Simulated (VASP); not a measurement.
Runs of VASP 6.6.1 on K2Pt. The structure is tetragonal, space group I4mm (No. 107). The conventional cell has a = 5.348 Å, b = 5.348 Å, c = 7.563 Å, α = 90.00°, β = 90.00°, γ = 90.00°. Around K (site symmetry 2mm) lie 4 Pt at 3.18 to 3.38 Å. Around Pt (site symmetry 4mm) lie 8 K at 3.18 to 3.38 Å. The cell comes from a database or a generator and needn't be the stable form of this composition.

```csv
cell,gap on the mesh (eV),pressure (GPa),largest force (eV/Å)
"all Pt atoms moved +0.175 Å, as atom 3 along Cartesian [1 0 0]",1.35,-0.4,0.28
"all Pt atoms moved -0.100 Å, as atom 3 along Cartesian [1 0 0]",1.34,-0.5,0.16
"all Pt atoms moved +0.025 Å, as atom 3 along Cartesian [1 0 0]",(b),-0.5,0.04
"all Pt atoms moved +0.125 Å, as atom 3 along Cartesian [1 0 0]",1.34,-0.4,(a)
```

Alike in all rows: task single point; level PBEsol; potentials or basis VASP PAW PBE potentials, release 64 (K_sv, Pt); no spin polarisation; k mesh 6 × 6 × 6; cutoff (eV) 520; smearing gaussian 0.05 eV.

Fill in the values left out.

(a) 0.20; (b) 1.33.

Caveats: the PAW data sets were made with another functional, which shifts forces and pressure a little; spin-orbit coupling is left out, which moves the levels of the heavy elements.

A k mesh can miss the band edges, and the runs leave out spin-orbit coupling on Pt.

Run times: 4 timed runs behind this (PBEsol single point; inputs of 3 atoms) took 38 to 79 s of wall time each, on one MPI rank of Intel Xeon 6975P-C (Granite Rapids). Launch command: `mpirun -np 1 vasp_std > vasp.out`. The hosts were shared with other jobs.
